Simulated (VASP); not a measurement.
## Lattice of ScGa3 across functionals and dispersion corrections

Which functional gives the lattice of ScGa3 as experiment finds it, and is a dearer one worth its cost? The levels: LDA, PBEsol, r2SCAN, r2SCAN + rVV10, PBEsol + D3(BJ), rev-vdW-DF2 and optB86b-vdW. The start is a cell from a database of measured crystal structures.

Calculated with VASP 6.6.1; LDA; plane waves and PAW (Sc_sv, Ga_d), in the first sound run; inputs show where later runs differ.

The experiments to compare with:

For ScGa3, cubic AuCu3-type (crushed flux-grown crystals, traces of Ga flux), “Type-I superconductivity in ScGa3 and LuGa3 single crystals” (2012, arxiv:1205.6836) gives, by powder X-ray diffraction: lattice constant a (cubic lattice parameter a) 4.0919 Å [traces of residual Ga flux in the powder pattern; measurement temperature not stated].

## (1) Set-up

Before any relaxation, the start is as follows. Symmetry: Pm-3m, No. 221, cubic system. The conventional cell has a = 4.095 Å, b = 4.095 Å, c = 4.095 Å, α = 90.00°, β = 90.00°, γ = 90.00°. Nearest to Sc lie 12 Ga at 2.90 Å. Nearest to Ga lie 4 Sc at 2.90 Å and 8 Ga at 2.90 Å. Farther neighbours are not listed.

## (2) Relaxation with LDA

The start need not lie at this functional's minimum. ISIF = 3 frees volume, shape and positions, and EDIFFG sets the threshold on forces and stress at which the search stops. LDA, the lowest rung, knows the local density alone.

Input file INCAR:

```
SYSTEM = ScGa3
PREC = Accurate
ENCUT = 520
EDIFF = 1E-06
NELM = 100
ISMEAR = -1
SIGMA = 0.05
LREAL = .FALSE.
ALGO = Normal
GGA = CA
NBANDS = 31
LASPH = .TRUE.
LORBIT = 11
LWAVE = .FALSE.
LCHARG = .FALSE.
KPAR = 4
IBRION = 2
NSW = 60
ISIF = 3
EDIFFG = -0.01
```

Input file POSCAR:

```
ScGa3
1.0
    4.0950000000      0.0000000000      0.0000000000
    0.0000000000      4.0950000000      0.0000000000
    0.0000000000      0.0000000000      4.0950000000
Sc Ga
1 3
Direct
    0.0000000000      0.0000000000      0.0000000000
    0.0000000000      0.5000000000      0.5000000000
    0.5000000000      0.0000000000      0.5000000000
    0.5000000000      0.5000000000      0.0000000000
```

Input file KPOINTS:

```
Automatic mesh
0
Gamma
6 6 6
0 0 0
```

Potentials, in the order of the species: Sc_sv and Ga_d (PBE family, release 64).

Command:

```console
mpirun -np 4 vasp_std
```

Output:

```text
[banner, memory and clock lines left out]
running    4 mpi-ranks, on    1 nodes
 distrk:  each k-point on    1 cores,    4 groups
 distr:  one band on    1 cores,    1 groups

 POSCAR found type information on POSCAR ScGa
 POSCAR found :  2 types and       4 ions
|                                                                             |
|               ----> ADVICE to this user running VASP <----                  |
|                                                                             |
|     You enforced a specific xc type in the INCAR file but a different       |
|     [... a line on the potential file left out ...]
|     I HOPE YOU KNOW WHAT YOU ARE DOING!                                     |
|                                                                             |

 LDA part: xc-table for (Slater(with rela. corr.)+CA(PZ))
 , standard interpolation
 POSCAR, INCAR and KPOINTS ok, starting setup
 FFT: planning ... GRIDC
 FFT: planning ... GRID_SOFT
 FFT: planning ... GRID
 WAVECAR not read
 entering main loop
       N       E                     dE             d eps       ncg     rms          rms(c)
DAV:   1     0.422406901775E+03    0.42241E+03   -0.23475E+04  1240   0.284E+03
DAV:   2     0.270763520485E+02   -0.39533E+03   -0.38725E+03  1240   0.634E+02
DAV:   3    -0.195508764606E+02   -0.46627E+02   -0.45729E+02  1457   0.185E+02
DAV:   4    -0.211876476519E+02   -0.16368E+01   -0.16193E+01  1597   0.359E+01
DAV:   5    -0.212304220040E+02   -0.42774E-01   -0.42753E-01  1553   0.642E+00    0.853E+00
DAV:   6    -0.200415456030E+02    0.11889E+01   -0.42817E+00  1678   0.172E+01    0.261E+00
DAV:   7    -0.199641621562E+02    0.77383E-01   -0.19657E-01  1495   0.428E+00    0.154E+00
DAV:   8    -0.199367487873E+02    0.27413E-01   -0.61302E-02  1660   0.178E+00    0.209E-01
DAV:   9    -0.199359642157E+02    0.78457E-03   -0.83910E-03  1407   0.108E+00    0.666E-02
DAV:  10    -0.199359207926E+02    0.43423E-04   -0.63531E-04  1794   0.266E-01    0.342E-02
DAV:  11    -0.199359027312E+02    0.18061E-04   -0.17515E-04  1650   0.157E-01    0.872E-03
DAV:  12    -0.199359031919E+02   -0.46072E-06   -0.13080E-05  1605   0.354E-02    0.155E-03
DAV:  13    -0.199359032540E+02   -0.62113E-07   -0.14067E-06   983   0.114E-02
   1 F= -.19935903E+02 E0= -.19932907E+02  d E =-.199359E+02
 curvature:   0.00 expect dE= 0.000E+00 dE for cont linesearch  0.000E+00
 trial: gam= 0.00000 g(F)=  0.000E+00 g(S)=  0.191E+00 ort = 0.000E+00 (trialstep = 0.100E+01)
 search vector abs. value=  0.191E+00
 bond charge predicted
       N       E                     dE             d eps       ncg     rms          rms(c)
DAV:   1    -0.238883114823E+02   -0.39524E+01   -0.61426E+01  1240   0.953E+01    0.130E+01
DAV:   2    -0.206987321260E+02    0.31896E+01   -0.86482E+00  1240   0.461E+01    0.484E+00
DAV:   3    -0.201090358327E+02    0.58970E+00   -0.77999E-01  1426   0.997E+00    0.178E+00
DAV:   4    -0.200459457432E+02    0.63090E-01   -0.84338E-02  1521   0.282E+00    0.105E+00
DAV:   5    -0.200110915699E+02    0.34854E-01   -0.16443E-02  1548   0.106E+00    0.211E-01
DAV:   6    -0.200110086325E+02    0.82937E-04   -0.65807E-03  1311   0.110E+00    0.437E-02
DAV:   7    -0.200108330647E+02    0.17557E-03   -0.11657E-03  1401   0.452E-01    0.136E-02
DAV:   8    -0.200108368514E+02   -0.37867E-05   -0.93629E-05  1789   0.778E-02    0.100E-02
DAV:   9    -0.200108357782E+02    0.10731E-05   -0.45759E-06  1221   0.199E-02    0.602E-03
DAV:  10    -0.200108337402E+02    0.20381E-05   -0.70921E-06  1634   0.327E-02    0.942E-04
DAV:  11    -0.200108337390E+02    0.11423E-08   -0.56199E-07   716   0.690E-03
   2 F= -.20010834E+02 E0= -.20006910E+02  d E =-.749305E-01
 trial-energy change:   -0.074930  1 .order   -0.069480   -0.190938    0.051979
 step:   0.8070(harm=  0.7860)  dis= 0.00000  next Energy=   -20.015811 (dE=-0.799E-01)
 bond charge predicted
       N       E                     dE             d eps       ncg     rms          rms(c)
DAV:   1    -0.201577200894E+02   -0.14689E+00   -0.24556E+00  1240   0.209E+01    0.243E+00
DAV:   2    -0.200440162949E+02    0.11370E+00   -0.25905E-01  1240   0.692E+00    0.961E-01
DAV:   3    -0.200195754517E+02    0.24441E-01   -0.36856E-02  1490   0.245E+00    0.281E-01
DAV:   4    -0.200161341577E+02    0.34413E-02   -0.55003E-03  1509   0.778E-01    0.395E-02
DAV:   5    -0.200161282708E+02    0.58869E-05   -0.77780E-04  1677   0.277E-01    0.578E-02
DAV:   6    -0.200160783885E+02    0.49882E-04   -0.10867E-04  1652   0.123E-01    0.129E-02
DAV:   7    -0.200160759591E+02    0.24294E-05   -0.16093E-05  1538   0.303E-02    0.253E-03
DAV:   8    -0.200160760070E+02   -0.47853E-07   -0.14863E-06  1050   0.138E-02
   3 F= -.20016076E+02 E0= -.20012513E+02  d E =-.801728E-01
 curvature:  -0.39 expect dE=-0.223E-04 dE for cont linesearch -0.223E-04
 trial: gam= 0.00000 g(F)=  0.852E-65 g(S)=  0.573E-04 ort =-0.331E-02 (trialstep = 0.961E+00)
 search vector abs. value=  0.573E-04
 reached required accuracy - stopping structural energy minimisation
```

Run time: 14 s. Hardware: 4 MPI ranks of Intel Xeon 6975P-C (Granite Rapids), shared host; peak memory 0.65 GiB.

The logs omit lines about the potential files and the build; timing stands in the text.

OUTCAR, selected parts (step 2):

```text
ion  position               nearest neighbor table
   1  0.000  0.000  0.000-   2 2.90   3 2.90   4 2.90   2 2.90   3 2.90   2 2.90   4 2.90   2 2.90
                             3 2.90   4 2.90   3 2.90   4 2.90
   2  0.000  0.500  0.500-   1 2.90   3 2.90   4 2.90   1 2.90   4 2.90   1 2.90   3 2.90   1 2.90
                             3 2.90   4 2.90   4 2.90   3 2.90
   3  0.500  0.000  0.500-   1 2.90   2 2.90   4 2.90   1 2.90   4 2.90   2 2.90   4 2.90   4 2.90
                             1 2.90   2 2.90   1 2.90   2 2.90
   4  0.500  0.500  0.000-   1 2.90   2 2.90   3 2.90   2 2.90   3 2.90   1 2.90   3 2.90   3 2.90
                             1 2.90   2 2.90   2 2.90   1 2.90

  LATTYP: Found a simple cubic cell.
 ALAT       =     4.0950000000

 Subroutine GETGRP returns: Found 48 space group operations
 (whereof 48 operations were pure point group operations)

The static configuration has the point symmetry O_h .

 Found     20 irreducible k-points:

   k-points           NKPTS =     20   k-points in BZ     NKDIM =     20   number of bands    NBANDS=     31

   dimension x,y,z NGX =    30 NGY =   30 NGZ =   30
   dimension x,y,z NGXF=    60 NGYF=   60 NGZF=   60

   ENCUT  =  520.0 eV  38.22 Ry    6.18 a.u.   7.61  7.61  7.61*2*pi/ulx,y,z

   NELECT =      50.0000    total number of electrons

 k-points in reciprocal lattice and weights: Automatic mesh
   0.00000000  0.00000000  0.00000000       0.005
   0.16666667  0.00000000  0.00000000       0.028
   0.33333333  0.00000000  0.00000000       0.028
   0.50000000  0.00000000  0.00000000       0.014
   0.16666667  0.16666667  0.00000000       0.056
   0.33333333  0.16666667  0.00000000       0.111
   0.50000000  0.16666667  0.00000000       0.056
   0.33333333  0.33333333  0.00000000       0.056
   0.50000000  0.33333333  0.00000000       0.056
[...]
0.50000000  0.50000000  0.33333333       0.028
   0.50000000  0.50000000  0.50000000       0.005

 average (electrostatic) potential at core
       1 -43.2499       2 -63.0928       3 -63.0928       4 -63.0928

 E-fermi :   6.7544

 k-point     1 :       0.0000    0.0000    0.0000
  band No.  band energies     occupation
    ...
     21       3.5259      2.00000
     22       3.5259      2.00000
     23       4.6762      2.00000
     24       4.6762      2.00000
     25       4.6762      2.00000
     26       8.5572      0.00000
     27       8.5572      0.00000
     28       8.5572      0.00000
     29      10.0125      0.00000
     30      10.5796      0.00000
    ...

 k-point     2 :       0.1667    0.0000    0.0000
  band No.  band energies     occupation
    ...
     21       1.8123      2.00000
     22       3.7464      2.00000
     23       4.7517      2.00000
     24       4.7517      2.00000
     25       5.9743      2.00000
     26       8.3624      0.00000
     27       8.3624      0.00000
     28       8.5831      0.00000
     29       9.0470      0.00000
     30      10.3990      0.00000
    ...

 k-point     3 :       0.3333    0.0000    0.0000
  band No.  band energies     occupation
    ...
     20      -3.6003      2.00000
     21      -0.2767      2.00000
     22       4.4138      2.00000
     23       4.8806      2.00000
     24       4.8806      2.00000
     25       7.1325      0.00104
     26       7.4253      0.00000
     27       8.2414      0.00000
     28       8.2414      0.00000
     29       8.6365      0.00000
    ...

  Total        0.0397941      0.0397941      0.0397941     -0.0000000      0.0000000     -0.0000000
  in kB        0.9936389      0.9936389      0.9936389     -0.0000000      0.0000000     -0.0000000
  external PRESSURE =       0.9936389 kB  Pullay stress =       0.0000000 kB

  energy-cutoff  :      520.00
  volume of cell :       64.17
      direct lattice vectors                 reciprocal lattice vectors
     4.003442289 -0.000000000  0.000000000     0.249785042 -0.000000000  0.000000000
     0.000000000  4.003442289 -0.000000000     0.000000000  0.249785042  0.000000000
    -0.000000000 -0.000000000  4.003442289    -0.000000000  0.000000000  0.249785042

 POSITION                                       TOTAL-FORCE (eV/Angst)
 -----------------------------------------------------------------------------------
      0.00000      0.00000      0.00000        -0.000000      0.000000      0.000000
      0.00000      2.00172      2.00172         0.000000     -0.000000      0.000000
      2.00172     -0.00000      2.00172        -0.000000     -0.000000      0.000000
      2.00172      2.00172      0.00000        -0.000000     -0.000000      0.000000
 -----------------------------------------------------------------------------------
    total drift:                                0.000000      0.000000     -0.000000

  FREE ENERGIE OF THE ION-ELECTRON SYSTEM (eV)
  ---------------------------------------------------
  free  energy   TOTEN  =       -20.0160760070 eV

  energy  without entropy=      -20.0089503281  energy(sigma->0) =      -20.01251317

 reached required accuracy - stopping structural energy minimisation

 total charge
# of ion       s       p       d       tot
------------------------------------------
    1        2.185   6.146   1.317   9.648
    2        0.952   0.781   9.973  11.705
    3        0.952   0.781   9.973  11.705
    4        0.952   0.781   9.973  11.705
--------------------------------------------------
tot          5.042   8.488  31.235  44.765

[... 3 further parts left out ...]
```

CONTCAR:

```
ScGa3
   1.00000000000000
     4.0034422891180759   -0.0000000000000000    0.0000000000000000
     0.0000000000000000    4.0034422891180759   -0.0000000000000000
    -0.0000000000000000   -0.0000000000000000    4.0034422891180759
  Sc              Ga
     1     3
Direct
     0.0000000000000000    0.0000000000000000    0.0000000000000000
     0.0000000000000000    0.5000000000000000    0.5000000000000000
     0.5000000000000000    0.0000000000000000    0.5000000000000000
     0.5000000000000000    0.5000000000000000    0.0000000000000000
```

The k-mesh is coarse for a metal. The PAW data sets were made with PBE, though LDA sets exist; this is a small mismatch. The run keeps the 48 symmetry operations of its start, so it cannot find a distortion of lower symmetry.

Step by step:

| step | energy less that of the first step (eV) | largest force (eV/Å) | pressure (GPa) | volume (Å³) |
| --- | --- | --- | --- | --- |
| 1 | 0.0000 | 0.0000 | -5.36 | 68.67 |
| 2 | -0.0749 | 0.0000 | 1.59 | 63.12 |
| 3 | -0.0802 | 0.0000 | 0.10 | 64.17 |

| conventional cell, symmetrised | before | after | change |
| --- | --- | --- | --- |
| a (Å) | 4.095 | 4.003 | -2.2 % |
| b (Å) | 4.095 | 4.003 | -2.2 % |
| c (Å) | 4.095 | 4.003 | -2.2 % |
| volume (Å³/atom) | 17.17 | 16.04 | -6.6 % |

The relaxed structure:

```xyz
4
Lattice="4.0034 0.0000 0.0000 0.0000 4.0034 0.0000 0.0000 0.0000 4.0034" Properties=species:S:1:pos:R:3 pbc="T T T"
Sc    0.0000    0.0000    0.0000
Ga    0.0000    2.0017    2.0017
Ga    2.0017    0.0000    2.0017
Ga    2.0017    2.0017    0.0000
```

Numbers from this step:

```yaml
electrons: 50
bands: 31
irreducible_k_points: 20
symmetry_operations: 48
free_energy_toten: -20.02 eV
energy_at_zero_smearing: -20.01 eV
fermi_energy: 6.754 eV
pressure: 0.09936 GPa
metallic: yes
scf_cycles_over_all_ionic_steps: 32
```

It ends with forces that vanish by symmetry and a pressure of 0.10 GPa. The volume lies -6.6 % from that of the database's start, which holds the thermal and zero-point expansion of its experiment. LDA is known to overbind. The conventional cell has a = 4.003 Å.

[end of part 1 of 3]

[Lines on the potential files, build, host, timing and source positions are cut from VASP's logs without a mark.]

[Logs are printed without paths, hosts, clocks, repeated set-up lines and the standing remarks that a program may print on its own settings, such as how far it seeks lower states.]

[Hosts, paths, dates, database ids (printed as entryN), source tags and the programs' standing remarks are cut or masked in the printed files.]

[A measured line is paired with the nearest computed mode of its activity, which favours agreement.]

[In band tables of VASP the shares of atoms and orbitals are scaled to a sum of 1 inside the atoms' spheres.]
